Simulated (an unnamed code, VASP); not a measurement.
**CaF2 (Fluorite) in two plane-wave programs**

Wanted: the spread between two codes on one cell, functional and k mesh. The cell is taken from a series of VASP runs on this material, whose earlier steps may have relaxed, scaled or displaced it; both programs get it as it stands.

Program: the unnamed code. Level of theory: plane waves, with VASP 6.6.1 beside it; relaxation of cell and atoms at PBEsol. Results are calculated unless marked as measured.

### 1. Set-up

The structure is cubic, space group Fm-3m (No. 225). The conventional cell has a = 5.427 Å, b = 5.427 Å, c = 5.427 Å, α = 90.00°, β = 90.00°, γ = 90.00°. Nearest to Ca lie 8 F at 2.35 Å. F has 4 Ca at 2.35 Å nearest. Farther neighbours and most contacts between anions are not listed.

### 2. VASP: relaxation of cell and atoms, PBEsol

The relaxed volume is the usual yardstick between codes: its relative difference is about their pressure difference at one cell divided by the bulk modulus.

Lines of VASP's logs that name or quote its potential files are left out.

Input file INCAR:

```
SYSTEM = CaF2
PREC = Accurate
ENCUT = 520
EDIFF = 1E-06
NELM = 100
ISMEAR = 0
SIGMA = 0.03
LREAL = .FALSE.
ALGO = Normal
GGA = PS
NBANDS = 18
LORBIT = 11
LWAVE = .FALSE.
LCHARG = .FALSE.
KPAR = 8
IBRION = 2
NSW = 50
ISIF = 3
EDIFFG = -0.006
```

Input file POSCAR:

```
CaF2
1.0
    0.0000000000      2.7136997625      2.7136997625
    2.7136997625      0.0000000000      2.7136997625
    2.7136997625      2.7136997625      0.0000000000
Ca F
1 2
Direct
    0.0000000000      0.0000000000      0.0000000000
    0.7500000000      0.7500000000      0.7500000000
    0.2500000000      0.2500000000      0.2500000000
```

Input file KPOINTS:

```
Automatic mesh
0
Gamma
8 8 8
0 0 0
```

The projector-augmented-wave data sets are Ca_sv and F (PBE family, release 64).

Run with:

```console
> mpirun -np 8 vasp_std
```

Numbers of over 12 decimals in the logs are rounded to 6 here.

The program printed:

```text
[banner, memory and clock lines left out]
running    8 mpi-ranks, on    1 nodes
 distrk:  each k-point on    1 cores,    8 groups
 distr:  one band on    1 cores,    1 groups

 POSCAR found type information on POSCAR CaF
 POSCAR found :  2 types and       3 ions
|                                                                             |
|           W    W    AA    RRRRR   N    N  II  N    N   GGGG   !!!           |
|           W    W   A  A   R    R  NN   N  II  NN   N  G    G  !!!           |
|           W    W  A    A  R    R  N N  N  II  N N  N  G       !!!           |
|           W WW W  AAAAAA  RRRRR   N  N N  II  N  N N  G  GGG   !            |
|           WW  WW  A    A  R   R   N   NN  II  N   NN  G    G                |
|           W    W  A    A  R    R  N    N  II  N    N   GGGG   !!!           |
|                                                                             |
|     For optimal performance we recommend to set                             |
|       NCORE = 2 up to number-of-cores-per-socket                            |
|     NCORE specifies how many cores store one orbital (NPAR=cpu/NCORE).      |
|     This setting can greatly improve the performance of VASP for DFT.       |
|     The default, NCORE=1 might be grossly inefficient on modern             |
|     multi-core architectures or massively parallel machines. Do your        |
|     Unfortunately you need to use the default for GW and RPA                |
|     calculations (for HF NCORE is supported but not extensively tested      |
|     yet).                                                                   |
|                                                                             |

|                                                                             |
|               ----> ADVICE to this user running VASP <----                  |
|                                                                             |
|     You enforced a specific xc type in the INCAR file but a different       |
|     [... a line on the potential file left out ...]
|     I HOPE YOU KNOW WHAT YOU ARE DOING!                                     |
|                                                                             |

 LDA part: xc-table for (Slater+PW92), standard interpolation
 POSCAR, INCAR and KPOINTS ok, starting setup
 FFT: planning ... GRIDC
 FFT: planning ... GRID_SOFT
 FFT: planning ... GRID
 WAVECAR not read
 entering main loop
       N       E                     dE             d eps       ncg     rms          rms(c)
DAV:   1     0.219402879797E+03    0.21940E+03   -0.13527E+04  1044   0.135E+03
DAV:   2    -0.790243799834E+01   -0.22731E+03   -0.22053E+03  1284   0.364E+02
DAV:   3    -0.186012850478E+02   -0.10699E+02   -0.10669E+02  1144   0.846E+01
DAV:   4    -0.189804939331E+02   -0.37921E+00   -0.37888E+00  1690   0.125E+01
DAV:   5    -0.189839482082E+02   -0.34543E-02   -0.34540E-02  1172   0.132E+00    0.738E+00
DAV:   6    -0.178992907483E+02    0.10847E+01   -0.48225E+00  1094   0.155E+01    0.303E+00
DAV:   7    -0.178875250852E+02    0.11766E-01   -0.13356E-01  1258   0.343E+00    0.165E+00
DAV:   8    -0.178965715817E+02   -0.90465E-02   -0.31638E-02  1290   0.201E+00    0.176E-01
DAV:   9    -0.178996582538E+02   -0.30867E-02   -0.71383E-03  1290   0.595E-01    0.137E-01
DAV:  10    -0.179003303646E+02   -0.67211E-03   -0.14279E-03  1108   0.309E-01    0.151E-02
DAV:  11    -0.179003397535E+02   -0.93889E-05   -0.45425E-05  1444   0.557E-02    0.713E-03
DAV:  12    -0.179003456788E+02   -0.59253E-05   -0.12810E-05  1218   0.266E-02    0.418E-03
DAV:  13    -0.179003454160E+02    0.26278E-06   -0.23407E-06  1142   0.122E-02
   1 F= -.17900345E+02 E0= -.17900345E+02  d E =-.179003E+02
 curvature:   0.00 expect dE= 0.000E+00 dE for cont linesearch  0.000E+00
 trial: gam= 0.00000 g(F)=  0.215E-47 g(S)=  0.847E-08 ort = 0.000E+00 (trialstep = 0.100E+01)
 search vector abs. value=  0.857E-08
 reached required accuracy - stopping structural energy minimisation
```

Hardware: 8 MPI ranks of Intel Xeon Platinum 8375C at 2.90GHz (Ice Lake), shared host.

Parts of OUTCAR (step 2):

```text
ion  position               nearest neighbor table
   1  0.000  0.000  0.000-   2 2.35   3 2.35   2 2.35   2 2.35   2 2.35   3 2.35   3 2.35   3 2.35

  LATTYP: Found a face centered cubic cell.
 ALAT       =     5.4273995250

 Subroutine GETGRP returns: Found 48 space group operations
 (whereof 48 operations were pure point group operations)

The static configuration has the point symmetry O_h .

 Found     29 irreducible k-points:

   k-points           NKPTS =     29   k-points in BZ     NKDIM =     29   number of bands    NBANDS=     18

   dimension x,y,z NGX =    30 NGY =   30 NGZ =   30
   dimension x,y,z NGXF=    60 NGYF=   60 NGZF=   60

   ENCUT  =  520.0 eV  38.22 Ry    6.18 a.u.   7.14  7.14  7.14*2*pi/ulx,y,z

   NELECT =      24.0000    total number of electrons

 k-points in reciprocal lattice and weights: Automatic mesh
   0.00000000  0.00000000  0.00000000       0.002
   0.12500000  0.00000000  0.00000000       0.016
   0.25000000  0.00000000  0.00000000       0.016
   0.37500000  0.00000000  0.00000000       0.016
   0.50000000  0.00000000  0.00000000       0.008
   0.12500000  0.12500000  0.00000000       0.012
   0.25000000  0.12500000  0.00000000       0.047
   0.37500000  0.12500000  0.00000000       0.047
   0.50000000  0.12500000  0.00000000       0.047
[...]
-0.37500000  0.50000000  0.12500000       0.023
  -0.25000000  0.50000000  0.25000000       0.012

 average (electrostatic) potential at core
       1 -45.4485       2 -76.6891       3 -76.6891

 E-fermi :  -0.7285

 k-point     1 :       0.0000    0.0000    0.0000
  band No.  band energies     occupation
    ...
      8      -3.1875      2.00000
      9      -3.1875      2.00000
     10      -1.2424      2.00000
     11      -1.2424      2.00000
     12      -1.2424      2.00000
     13       6.2214      0.00000
     14       8.2106      0.00000
     15       8.2106      0.00000
     16      10.3942      0.00000
     17      10.3942      0.00000
    ...

 k-point     2 :       0.1250    0.0000    0.0000
  band No.  band energies     occupation
    ...
      8      -3.1137      2.00000
      9      -3.0511      2.00000
     10      -1.4326      2.00000
     11      -1.3172      2.00000
     12      -1.3172      2.00000
     13       6.6292      0.00000
     14       8.2465      0.00000
     15       8.2465      0.00000
     16      10.2370      0.00000
     17      10.3512      0.00000
    ...

 k-point     3 :       0.2500    0.0000    0.0000
  band No.  band energies     occupation
    ...
      8      -2.9206      2.00000
      9      -2.7285      2.00000
     10      -1.8295      2.00000
     11      -1.5065      2.00000
     12      -1.5065      2.00000
     13       7.5474      0.00000
     14       8.3315      0.00000
     15       8.3315      0.00000
     16       9.9795      0.00000
     17      10.2477      0.00000
    ...

  Total       -0.0004189     -0.0004189     -0.0004189     -0.0000000      0.0000000      0.0000000
  in kB       -0.0167932     -0.0167932     -0.0167932     -0.0000000      0.0000000      0.0000000
  external PRESSURE =      -0.0167932 kB  Pullay stress =       0.0000000 kB

  energy-cutoff  :      520.00
  volume of cell :       39.97
      direct lattice vectors                 reciprocal lattice vectors
     0.000000000  2.713699763  2.713699763    -0.184250302  0.184250302  0.184250302
     2.713699763  0.000000000  2.713699763     0.184250302 -0.184250302  0.184250302
     2.713699763  2.713699763  0.000000000     0.184250302  0.184250302 -0.184250302

 POSITION                                       TOTAL-FORCE (eV/Angst)
 -----------------------------------------------------------------------------------
      0.00000      0.00000      0.00000        -0.000000     -0.000000     -0.000000
      4.07055      4.07055      4.07055         0.000000     -0.000000      0.000000
      1.35685      1.35685      1.35685        -0.000000      0.000000     -0.000000
 -----------------------------------------------------------------------------------
    total drift:                                0.000000     -0.000000      0.000000

  FREE ENERGIE OF THE ION-ELECTRON SYSTEM (eV)
  ---------------------------------------------------
  free  energy   TOTEN  =       -17.9003454160 eV

  energy  without entropy=      -17.9003454160  energy(sigma->0) =      -17.90034542

 reached required accuracy - stopping structural energy minimisation

 total charge
# of ion       s       p       d       tot
------------------------------------------
    1        2.023   5.870   0.229   8.121
    2        1.731   4.378   0.000   6.109
    3        1.731   4.378   0.000   6.109
--------------------------------------------------
tot          5.485  14.626   0.229  20.340

[... 3 further parts left out ...]
```

### 3. The unnamed code: relaxation of cell and atoms, PBEsol

The unnamed code runs on its default PAW (the set named soft_2) files.

The same cell, functional, mesh and smearing now go to the unnamed code, which takes its cutoff from its data sets.

Input file input.yaml:

```yaml
crystal:
  lattice:
    - [0.0, 2.7136997625, 2.7136997625]
    - [2.7136997625, 0.0, 2.7136997625]
    - [2.7136997625, 2.7136997625, 0.0]
  atoms:
    - { symbol: Ca, position: [0.0, 0.0, 0.0] }
    - { symbol: F, position: [0.75, 0.75, 0.75] }
    - { symbol: F, position: [0.25, 0.25, 0.25] }
hamiltonian:
  xc: pbesol
  pseudopotentials: { kind: paw }
kpoints:
  mp_grid: { grid: [8, 8, 8] }
scf:
  occupations: { method: gaussian, width: 0.03 }
relax:
  f_tol: 0.01
  max_steps: 60
  cell: { stress_tol: 0.05 }
output:
  forces: true
  stress: true
  write_density: true
  write_potential: true
  elf: true
  volumetric_format: npy
```

Run with:

```console
> dft run input.yaml --threads 4 --pin off --max-ram 9216MiB --backend cpu --events-out ev --progress --plain --runs-dir out
```

The program printed:

```text
Engine: dft, aarch64-unknown-linux-gnu
Pseudopotentials: kind: paw
Pseudopotential: Ca, paw, valence charge 10, recommended cutoff 420 eV (normal), Ca.paw
Pseudopotential: F, paw, valence charge 7, recommended cutoff 420 eV (normal), F.paw
Functional definition: PBEsol
  exchange = pbesol_x
  correlation = pbesol_c
Crystal: 3 atoms, lattice volume = 39.968 Å³
Basis set: ecut = 420 eV, 749 PW (Γ), exchange–correlation on 54×54×54 points (8 copies of the dense FFT grid, shifted against one another)
Bands: 16, of which v1, the nominal top of the filled ones, is band 12 counted from 1 (11 counted from 0)
Symmetry: 48 space group operations
Space group: Fm-3m (ITA 225), of the structure as read, at distance tolerance 3.4e-5 Å
k-points: 29 of 512
Non-local potential: Ca, projectors of the file, l = 0: 3, l = 1: 2, l = 2: 2
Non-local potential: F, projectors of the file, l = 0: 2, l = 1: 2, l = 2: 1
PAW form: soft (Blöchl's): semilocal exchange-correlation on the pseudo side does not see the compensation charge
PAW frozen core: Ca, regenerated for the run's functional, and the local potential with it (the file was generated under x = pbe(κ = 0.804, μ = 0.219515), c = pbe(β = 0.066725))
PAW frozen core: F, regenerated for the run's functional, and the local potential with it (the file was generated under x = pbe(κ = 0.804, μ = 0.219515), c = pbe(β = 0.066725))
PAW one-centre angular grid: Ca, 110 points (default); XC on 64 Gauss nodes
PAW one-centre angular grid: F, 110 points (default); XC on 64 Gauss nodes
Initial density: superposition of atomic densities (neutral atoms: chi_scale 0, normalization atom), corrected by the library's trained network
Initial wavefunctions: pseudopotential atomic-orbital guess
Functional: x = pbesol(κ = 0.804, μ = 0.123457), c = pbesol(β = 0.046)
SCF iter   1: F=—  HF=-3400.902354 eV  |F-HF|=—  |Δ(HF+E_count)|=         —  Δρ=1.36e-2  dr2=4.61e-2  ethr=1.77e-3  ⟨swp⟩=6.8  Hψ=2904  notcnv=0
preconditioner: auto → none  [insulator: Δε(μ)=7.061 eV  Ē_g=18.313 eV  σ=0.030 eV  W_gap=1.00  n_scr=14 (ndim 8)  ℏωp=27.5 eV  f_vac=0.112  D(μ)=0.00/eV (n_scr^D=0)  ε∞_Penn≈3.3]
SCF iter   2: F=—  HF=-3400.889561 eV  |F-HF|=—  |Δ(HF+E_count)|=   1.28e-2  Δρ=5.79e-3  dr2=7.25e-3  ethr=1.92e-4  ⟨swp⟩=2.0  Hψ=1126  notcnv=0
SCF iter   3: F=—  HF=-3400.887355 eV  |F-HF|=—  |Δ(HF+E_count)|=   2.21e-3  Δρ=7.83e-4  dr2=1.70e-4  ethr=3.02e-5  ⟨swp⟩=2.0  Hψ=792  notcnv=0
SCF iter   4: F=—  HF=-3400.887378 eV  |F-HF|=—  |Δ(HF+E_count)|=   2.32e-5  Δρ=2.71e-4  dr2=8.43e-6  ethr=7.10e-7  ⟨swp⟩=2.9  Hψ=809  notcnv=0
SCF iter   5: F=—  HF=-3400.887256 eV  |F-HF|=—  |Δ(HF+E_count)|=   1.22e-4  Δρ=4.21e-5  dr2=5.29e-7  ethr=3.51e-8  ⟨swp⟩=2.9  Hψ=802  notcnv=0
SCF iter   6: F=-3400.887256 eV  HF=-3400.887256 eV  |F-HF|=4.25e-9  |Δ(HF+E_count)|=   7.81e-8  Δρ=5.57e-6  dr2=7.66e-9  ethr=4.17e-10  ⟨swp⟩=7.9  Hψ=2752  notcnv=0
SCF 1 converged in 6 iterations: F = -3400.887256 eV  dr2 = 7.66e-9
  greatest PAW one-centre occupation: 0.996 electrons in one spin orbital (limit 2), on the Ca atom at site 0 (counted from 0), in its partial waves of l = 0
relax step   1: F+E_penalty+E_count = -3400.88725640 eV  Δ(F+E_penalty+E_count) = +0.000e0 eV  max|allowed force component| = 3.277e-18 eV/Å  Δτ_max = 0.0000 Å  P = -0.325 GPa  Ω = 39.968 Å³  (6 SCF iters, dr2 threshold 1.00e-7 eV, accepted)
[...]
relax step   2: F+E_penalty+E_count = -3400.88787014 eV  Δ(F+E_penalty+E_count) = -6.137e-4 eV  max|allowed force component| = 2.698e-17 eV/Å  Δτ_max = 0.0000 Å  P = -0.043 GPa  Ω = 39.848 Å³  energy of the carried Pulay correction = +4.755e-4 eV  (4 SCF iters, dr2 threshold 2.64e-7 eV, accepted)
[...]
relax step   3: F+E_penalty+E_count = -3400.88735679 eV  Δ(F+E_penalty+E_count) = +5.134e-4 eV  max|allowed force component| = 3.084e-17 eV/Å  Δτ_max = 0.0000 Å  P = -0.069 GPa  Ω = 39.848 Å³  stress off target by 6.86e-2 GPa  SCF on the basis re-selected at this cell (its energy is not comparable with the rows above)  (5 SCF iters)
[...]
relax step   4: F+E_penalty+E_count = -3400.88747858 eV  Δ(F+E_penalty+E_count) = -1.218e-4 eV  max|allowed force component| = 3.238e-17 eV/Å  Δτ_max = 0.0000 Å  P = -0.003 GPa  Ω = 39.819 Å³  energy of the carried Pulay correction = +1.153e-4 eV  (4 SCF iters, dr2 threshold 1.18e-8 eV, accepted)
[...]
relax step   5: F+E_penalty+E_count = -3400.88736126 eV  Δ(F+E_penalty+E_count) = +1.173e-4 eV  max|allowed force component| = 3.315e-17 eV/Å  Δτ_max = 0.0000 Å  P = -0.006 GPa  Ω = 39.819 Å³  stress off target by 5.95e-3 GPa  SCF on the basis re-selected at this cell (its energy is not comparable with the rows above)  (5 SCF iters)
basis re-selected at this cell: Δ(F+E_penalty+E_count) = +1.173e-4 eV, ΔP = -0.003 GPa vs the last step (what re-selecting the basis moved, of the pressure what is left beyond the Pulay correction that the steps carried, after the strain that the cell walked since its last selection, with what the two solves' SCF thresholds leave and, on support functions, any second-order correction that the steps lacked; it is no m [...]
SCF converged after 5 iterations
Free energy (F): -3400.887361 eV
Harris-Foulkes:  -3400.887361 eV  (|F-HF|=5.46e-12)
Internal energy: -3400.887361 eV  (E = F + TS)
E sigma→0 (E₀):  -3400.887361 eV
Fermi energy:    7.056458 eV
--- Per-component energies (eV) ---
  E_band       = -182.176486
  E_kinetic    = 692.656535
  E_local      = -1766.848205  (includes V_loc(G=0)·N_el)
  E_nonlocal   = 211.946268
  E_hartree    = 626.070596
  E_xc         = -294.797191
  E_vxc        = -375.420620  (∫ρ·V_xc dr)
  E_paw        = -1224.272355  (= ΣΔE_a)
  E_vpaw       = -196.655628  (= ΣTr[D̂ρ^β])
  E_aug_tail   = 0.004048  (compensation charges beyond the density's cutoff)
  E_ewald      = -1645.850737
  E_core_change = 0.203680  (= ΣΔE_core)
  E_smearing   = -0.000000  (= −TS)
  E_closure    = -0.000000  (closes the sum)
  Σ components = -3400.887361   (vs F -3400.887361, Δ=0.00e0)
--- Forces (eV/Å), atoms counted from 1 ---
  atom   1  Ca     0.00000000    -0.00000000     0.00000000
  atom   2  F      0.00000000    -0.00000000    -0.00000000
  atom   3  F     -0.00000000     0.00000000     0.00000000
  max |Σ_I F_I| component: 4.63e-18 eV/Å
--- Stress (GPa, compression-positive) ---
       -0.005954      -0.000000      -0.000000
       -0.000000      -0.005954      -0.000000
       -0.000000      -0.000000      -0.005954
  P = ⅓ Tr σ = -0.0060 GPa (-0.060 kbar)
--- Band table (eV; the first three rows and the last of 29) ---
  k-point 0: bands = [... 8 lower, 1.2227, 3.1720, 3.1720, 3.1720, 10.6800, 12.6486, 12.6486, 14.8416]
  k-point 1: bands = [... 8 lower, 1.3579, 2.9817, 3.0969, 3.0969, 11.0877, 12.6847, 12.6847, 14.6830]
  k-point 2: bands = [... 8 lower, 1.6810, 2.5850, 2.9070, 2.9070, 12.0040, 12.7699, 12.7699, 14.4264]
  k-point 28: bands = [... 8 lower, 2.3542, 2.3542, 3.1395, 3.3385, 11.8619, 13.2732, 13.4711, 13.4711]
--- Relaxed structure (3 steps of the walk, 3 accepted, 2 SCFs on fresh bases) ---
  F+E_penalty+E_count = -3400.88736126 eV   max|allowed force component| = 3.315e-17 eV/Å   (the final SCF, on the basis selected at the relaxed cell)
  cell:  # Å, volume = 39.8193 Å³
    - [0, 2.710324, 2.710324]
    - [2.710324, 0, 2.710324]
    - [2.710324, 2.710324, 0]
  atoms:
    - { symbol: Ca, position: [0, 0, 0] }
    - { symbol: F, position: [0.750000, 0.750000, 0.750000] }
    - { symbol: F, position: [0.250000, 0.250000, 0.250000] }
```

The job ended after 2.1 s (4 threads of Arm Neoverse V1, shared host; peak memory 0.31 GiB).

### 4. Side by side

Known differences besides the potentials themselves: both relaxations stop at a tolerance, which leaves soft axes loose, and VASP keeps its plane-wave basis; the cutoff is 420 eV in the unnamed code and 520 eV in VASP; the unnamed code makes its cores anew for this functional, VASP keeps those of its PBE data sets; VASP leaves aspherical gradient terms in its spheres out (LASPH is not set), the unnamed code keeps them; the unnamed code adds a Pulay correction to the stress that steers its cell, VASP none. Total energies have different zeros and are not compared.

Compared:

```
                                         quantity  unnamed  VASP  difference
                                      volume (Å³)   39.82  39.97     -0.37 %
edge a after relaxation, in the typed setting (Å)   3.833  3.838     -0.13 %
```

The walks stopped with -0.01 GPa left in the unnamed code and 0.00 GPa in VASP; each walk ends within a tolerance, so the volume difference is uncertain by about these residues over the bulk modulus, most in soft cells.

### 5. Results

| Property | Result |
| --- | --- |
| difference in volume (relaxation of cell and atoms, PBEsol) | -0.37 % |

The difference in volume is -0.37 % (relaxation of cell and atoms, PBEsol), within the 1.2 % picked in this series as the mark of a large difference, as far as the stopping tolerances let one tell. How closely two codes agree says nothing of how well the functional describes the real material.

[Lines on the potential files, build, host, timing and source positions are cut from VASP's logs without a mark.]

[Logs are printed without paths, hosts, clocks, repeated set-up lines and the standing remarks that a program may print on its own settings, such as how far it seeks lower states.]

[Hosts, paths, dates, database ids (printed as entryN), source tags and the programs' standing remarks are cut or masked in the printed files.]
